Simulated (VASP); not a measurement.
# Sr2NiWO6 (I4/m) in VASP: single point with PBEsol

Aim: the single point of Sr2NiWO6 with PBEsol.

Everything below comes from runs of VASP 6.6.1. Logs are shortened: lines on timing, memory, paths and dates and some standing lists are left out, and cuts for length are marked.

## 1. The cell of the first run

The structure is tetragonal, space group I4/m (No. 87). The conventional cell has a = 5.507 Å, b = 5.507 Å, c = 7.901 Å, α = 90.00°, β = 90.00°, γ = 90.00°. Within 2.5 Å of W (site symmetry 4/m) lie 6 O at 1.92 Å. Within 3.4 Å of Sr (site symmetry -4) lie 12 O at 2.57 to 2.99 Å and 4 W at 3.39 Å and 4 Ni at 3.39 Å. Within 2.7 Å of Ni (site symmetry 4/m) lie 6 O at 2.02 to 2.03 Å. Within 2.5 Å of O (site symmetry 4) lie 1 W at 1.92 Å and 1 Ni at 2.03 Å. O (site symmetry m) has 1 W at 1.92 Å and 1 Ni at 2.02 Å and 2 Sr at 2.57 Å within 2.6 Å.

## 2. Single point, PBEsol, collinear spin, ferromagnetic start

INCAR reads:

```
SYSTEM = Sr2NiWO6
PREC = Accurate
ENCUT = 600
EDIFF = 1E-6
ISMEAR = -1
SIGMA = 0.05
LREAL = .False.
LASPH = .True.
NELM = 200
ALGO = Normal
ISIF = 2
LWAVE = .False.
LCHARG = .True.
ISPIN = 2
MAGMOM = 0 0 0 1 0 0 0 0 0 0
LORBIT = 11
LMAXMIX = 4
GGA = PS
LVHAR = .True.
NBANDS = 55
GGA_COMPAT = .False.
KPAR = 4
```

KPOINTS reads:

```
Automatic mesh
0
Gamma
  7 7 7
  0 0 0
```

POSCAR reads:

```
Sr2NiWO6
1.0
   -2.7533328736      2.7533328736      3.9505193497
    2.7533328736     -2.7533328736      3.9505193497
    2.7533328736      2.7533328736     -3.9505193497
W Sr Ni O
1 2 1 6
Direct
    0.5000000000      0.5000000000      0.0000000000
    0.2500000000      0.7500000000      0.5000000000
    0.7500000000      0.2500000000      0.5000000000
    0.0000000000      0.0000000000      0.0000000000
    0.7430983524      0.7430983524      0.0000000000
    0.2569016476      0.2569016476      0.0000000000
    0.7051830937      0.2187694338      0.9239525275
    0.7812305662      0.7051830937      0.4864136600
    0.2948169063      0.7812305662      0.0760474725
    0.2187694338      0.2948169063      0.5135863400
```

Potentials or basis: VASP PAW PBE potentials, release 64 (W_sv, Sr_sv, Ni, O).

Started as:

```bash
> cat potpaw_PBE.64/W_sv/POTCAR potpaw_PBE.64/Sr_sv/POTCAR potpaw_PBE.64/Ni/POTCAR potpaw_PBE.64/O/POTCAR > POTCAR
> mpirun -np 4 vasp_std > vasp.out
```

OUTCAR:

```text
SYSTEM = Sr2NiWO6
   PREC = Accurate
   ENCUT = 600
   EDIFF = 1E-6
   ISMEAR = -1
   LREAL = .False.
   LASPH = .True.
   NELM = 200
   ISIF = 2
   ISPIN = 2
   LORBIT = 11
   GGA = PS

 ion  position               nearest neighbor table
   1  0.500  0.500  0.000-   7 1.92   9 1.92   8 1.92  10 1.92   5 1.92   6 1.92   2 3.39   3 3.39
                             2 3.39   3 3.39   2 3.39   3 3.39   2 3.39   3 3.39
   2  0.250  0.750  0.500-  10 2.57   9 2.57   7 2.57   8 2.57   6 2.75   5 2.75   6 2.75   5 2.75
                             8 2.99   9 2.99   7 2.99  10 2.99   1 3.39   1 3.39   4 3.39   4 3.39
   3  0.750  0.250  0.500-   8 2.57   7 2.57   9 2.57  10 2.57   6 2.75   5 2.75   6 2.75   5 2.75
                            10 2.99   7 2.99   9 2.99   8 2.99   4 3.39   4 3.39   1 3.39   4 3.39
   4  0.000  0.000  0.000-  10 2.02   8 2.02   9 2.02   7 2.02   6 2.03   5 2.03   3 3.39   2 3.39
                             3 3.39   2 3.39   3 3.39   2 3.39   3 3.39   2 3.39
   5  0.743  0.743  0.000-   1 1.92   4 2.03   2 2.75   3 2.75   2 2.75   3 2.75
   6  0.257  0.257  0.000-   1 1.92   4 2.03   3 2.75   2 2.75   2 2.75   3 2.75
   7  0.705  0.219  0.924-   1 1.92   4 2.02   3 2.57   2 2.57   3 2.99   2 2.99
   8  0.781  0.705  0.486-   1 1.92   4 2.02   3 2.57   2 2.57   2 2.99   3 2.99
   9  0.295  0.781  0.076-   1 1.92   4 2.02   3 2.57   2 2.57   2 2.99   3 2.99
  10  0.219  0.295  0.514-   1 1.92   4 2.02   2 2.57   3 2.57   3 2.99   2 2.99

  LATTYP: Found a body centered tetragonal cell.
 ALAT       =     5.5066657472
 C/A-ratio  =     1.4348135627

  Lattice vectors:

 A1 = (  -2.7533328736,   2.7533328736,   3.9505193497)
 A2 = (   2.7533328736,  -2.7533328736,   3.9505193497)
 A3 = (   2.7533328736,   2.7533328736,  -3.9505193497)

Analysis of symmetry for initial positions (statically):
=====================================================================
 Subroutine PRICEL returns:
 Original cell was already a primitive cell.

 Routine SETGRP: Setting up the symmetry group for a
 body centered tetragonal supercell.

 Subroutine GETGRP returns: Found  8 space group operations
 (whereof  8 operations were pure point group operations)
 out of a pool of 16 trial point group operations.

The static configuration has the point symmetry C_4h.

Analysis of symmetry for dynamics (positions and initial velocities):
=====================================================================
 Subroutine PRICEL returns:
 Original cell was already a primitive cell.

 Routine SETGRP: Setting up the symmetry group for a
 body centered tetragonal supercell.

 Subroutine GETGRP returns: Found  8 space group operations
 (whereof  8 operations were pure point group operations)
 out of a pool of 16 trial point group operations.

The dynamic configuration has the point symmetry C_4h.

[... 187 lines left out ...]
      1     -70.5702      1.00000
      2     -34.8608      1.00000
      3     -34.8501      1.00000
      4     -34.8501      1.00000
      5     -28.6502      1.00000
      6     -28.5839      1.00000
[... 1309 lines left out ...]
     51      12.2833      0.00000
     52      12.7018      0.00000

 [... further k-points ...]

 spin component 2

 k-point     1 :       0.0000    0.0000    0.0000
  band No.  band energies     occupation
      1     -70.5496      1.00000
      2     -34.8367      1.00000
      3     -34.8226      1.00000
      4     -34.8226      1.00000
      5     -28.6517      1.00000
      6     -28.5855      1.00000
[... 1309 lines left out ...]
     51      12.2997      0.00000
     52      12.7452      0.00000

 [... further k-points ...]

 [bands above 52 left out]

------------------------ aborting loop because EDIFF is reached ----------------------------------------

  FORCE on cell =-STRESS in cart. coord.  units (eV):
  Direction    XX          YY          ZZ          XY          YZ          ZX
  --------------------------------------------------------------------------------------
  -------------------------------------------------------------------------------------
  Total        0.8147128      0.8147128      0.8693499      0.0000003     -0.0000000      0.0000000
  in kB       10.8964110     10.8964110     11.6271583      0.0000044     -0.0000000      0.0000000
  external PRESSURE =      11.1399934 kB  Pullay stress =       0.0000000 kB

 VOLUME and BASIS-vectors are now :
 -----------------------------------------------------------------------------
  energy-cutoff  :      600.00
  volume of cell :      119.79
      direct lattice vectors                 reciprocal lattice vectors
    -2.753332874  2.753332874  3.950519350     0.000000000  0.181598093  0.126565638
     2.753332874 -2.753332874  3.950519350     0.181598093  0.000000000  0.126565638
     2.753332874  2.753332874 -3.950519350     0.181598093  0.181598093  0.000000000

 POSITION                                       TOTAL-FORCE (eV/Angst)
 -----------------------------------------------------------------------------------
      0.00000      0.00000      3.95052         0.000000     -0.000000      0.000000
      2.75333      0.00000      1.97526         0.000000     -0.000000      0.000000
      0.00000      2.75333      1.97526         0.000000     -0.000000      0.000000
      0.00000      0.00000      0.00000         0.000000     -0.000000      0.000000
      0.00000      0.00000      5.87125         0.000000     -0.000000      0.160070
      0.00000      0.00000      2.02979         0.000000     -0.000000     -0.160070
      1.20469      3.88321      0.00000        -0.119347      0.107625      0.000000
      1.12987      1.54864      3.95052         0.107625      0.119347     -0.000000
      1.54864     -1.12987      3.95052         0.119347     -0.107625      0.000000
      1.62346      1.20469      0.00000        -0.107625     -0.119347      0.000000
 -----------------------------------------------------------------------------------
    total drift:                                0.000000     -0.000000     -0.000000

  FREE ENERGIE OF THE ION-ELECTRON SYSTEM (eV)
  ---------------------------------------------------
  free  energy   TOTEN  =       -78.5539524324 eV

  energy  without entropy=      -78.5539333069  energy(sigma->0) =      -78.55394287

 total charge

# of ion       s       p       d       tot
------------------------------------------
    1        2.413   6.579   3.079  12.071
    2        1.998   5.764   0.219   7.982
    3        1.998   5.764   0.219   7.982
    4        0.352   0.484   8.198   9.034
    5        1.553   3.472   0.000   5.024
    6        1.553   3.472   0.000   5.024
    7        1.554   3.478   0.000   5.032
    8        1.554   3.478   0.000   5.032
    9        1.554   3.478   0.000   5.032
   10        1.554   3.478   0.000   5.032
--------------------------------------------------
tot         16.084  39.447  11.716  67.246

 magnetization (x)

# of ion       s       p       d       tot
------------------------------------------
    1        0.011   0.021   0.026   0.057
    2       -0.000  -0.000  -0.002  -0.003
    3       -0.000  -0.000  -0.002  -0.003
    4        0.002   0.002   1.560   1.564
    5        0.008   0.052   0.000   0.060
    6        0.008   0.052   0.000   0.060
    7        0.007   0.055   0.000   0.062
    8        0.007   0.055   0.000   0.062
    9        0.007   0.055   0.000   0.062
   10        0.007   0.055   0.000   0.062
--------------------------------------------------
tot          0.058   0.344   1.582   1.984
```

stdout:

```text
POSCAR found type information on POSCAR W SrNiO
 POSCAR found :  4 types and      10 ions
 scaLAPACK will be used
 -----------------------------------------------------------------------------
|                                                                             |
|                                                                             |
|     You enforced a specific xc type in the INCAR file but a different       |
|     I HOPE YOU KNOW WHAT YOU ARE DOING!                                     |
|                                                                             |
 -----------------------------------------------------------------------------

 LDA part: xc-table for (Slater+PW92), standard interpolation
 POSCAR, INCAR and KPOINTS ok, starting setup
 FFT: planning ... GRIDC
 FFT: planning ... GRID_SOFT
 FFT: planning ... GRID
 WAVECAR not read
 entering main loop
```

Wall time 5.4 min (4 MPI ranks of Intel Xeon Platinum 8488C (Sapphire Rapids), shared host); peak memory 0.85 GiB.

What came out:

```
Free energy                                           : -78.5540 eV
Pressure                                              : 1.1 GPa
Largest force                                         : 0.161 eV/Å
Band gap on the k mesh                                : 0.81 eV (least direct gap 0.94 eV)
Net moment                                            : 2.00 μB per cell
Site moments                                          : W +0.06; Sr -0.00; Ni +1.56; O +0.06 μB
Valence electrons inside the program's atomic spheres : W 12.07; Sr 7.98; Ni 9.03; O 5.02, 5.03 (each value once)
```

Forces in eV/Å, atoms in the order of the input:
```
W    0.000  0.000  0.000
Sr   0.000  0.000  0.000
Sr   0.000  0.000  0.000
Ni   0.000  0.000  0.000
O    0.000  0.000  0.160
O    0.000  0.000 -0.160
O   -0.119  0.108  0.000
O    0.108  0.119  0.000
O    0.119 -0.108  0.000
O   -0.108 -0.119  0.000
```

Caveat: the PAW data sets were made with another functional, which shifts forces and pressure a little; spin-orbit coupling is left out, which moves the levels of the heavy elements; a cell with one magnetic atom can't hold antiferromagnetic order, which such compounds often take. A k mesh can miss the band edges.
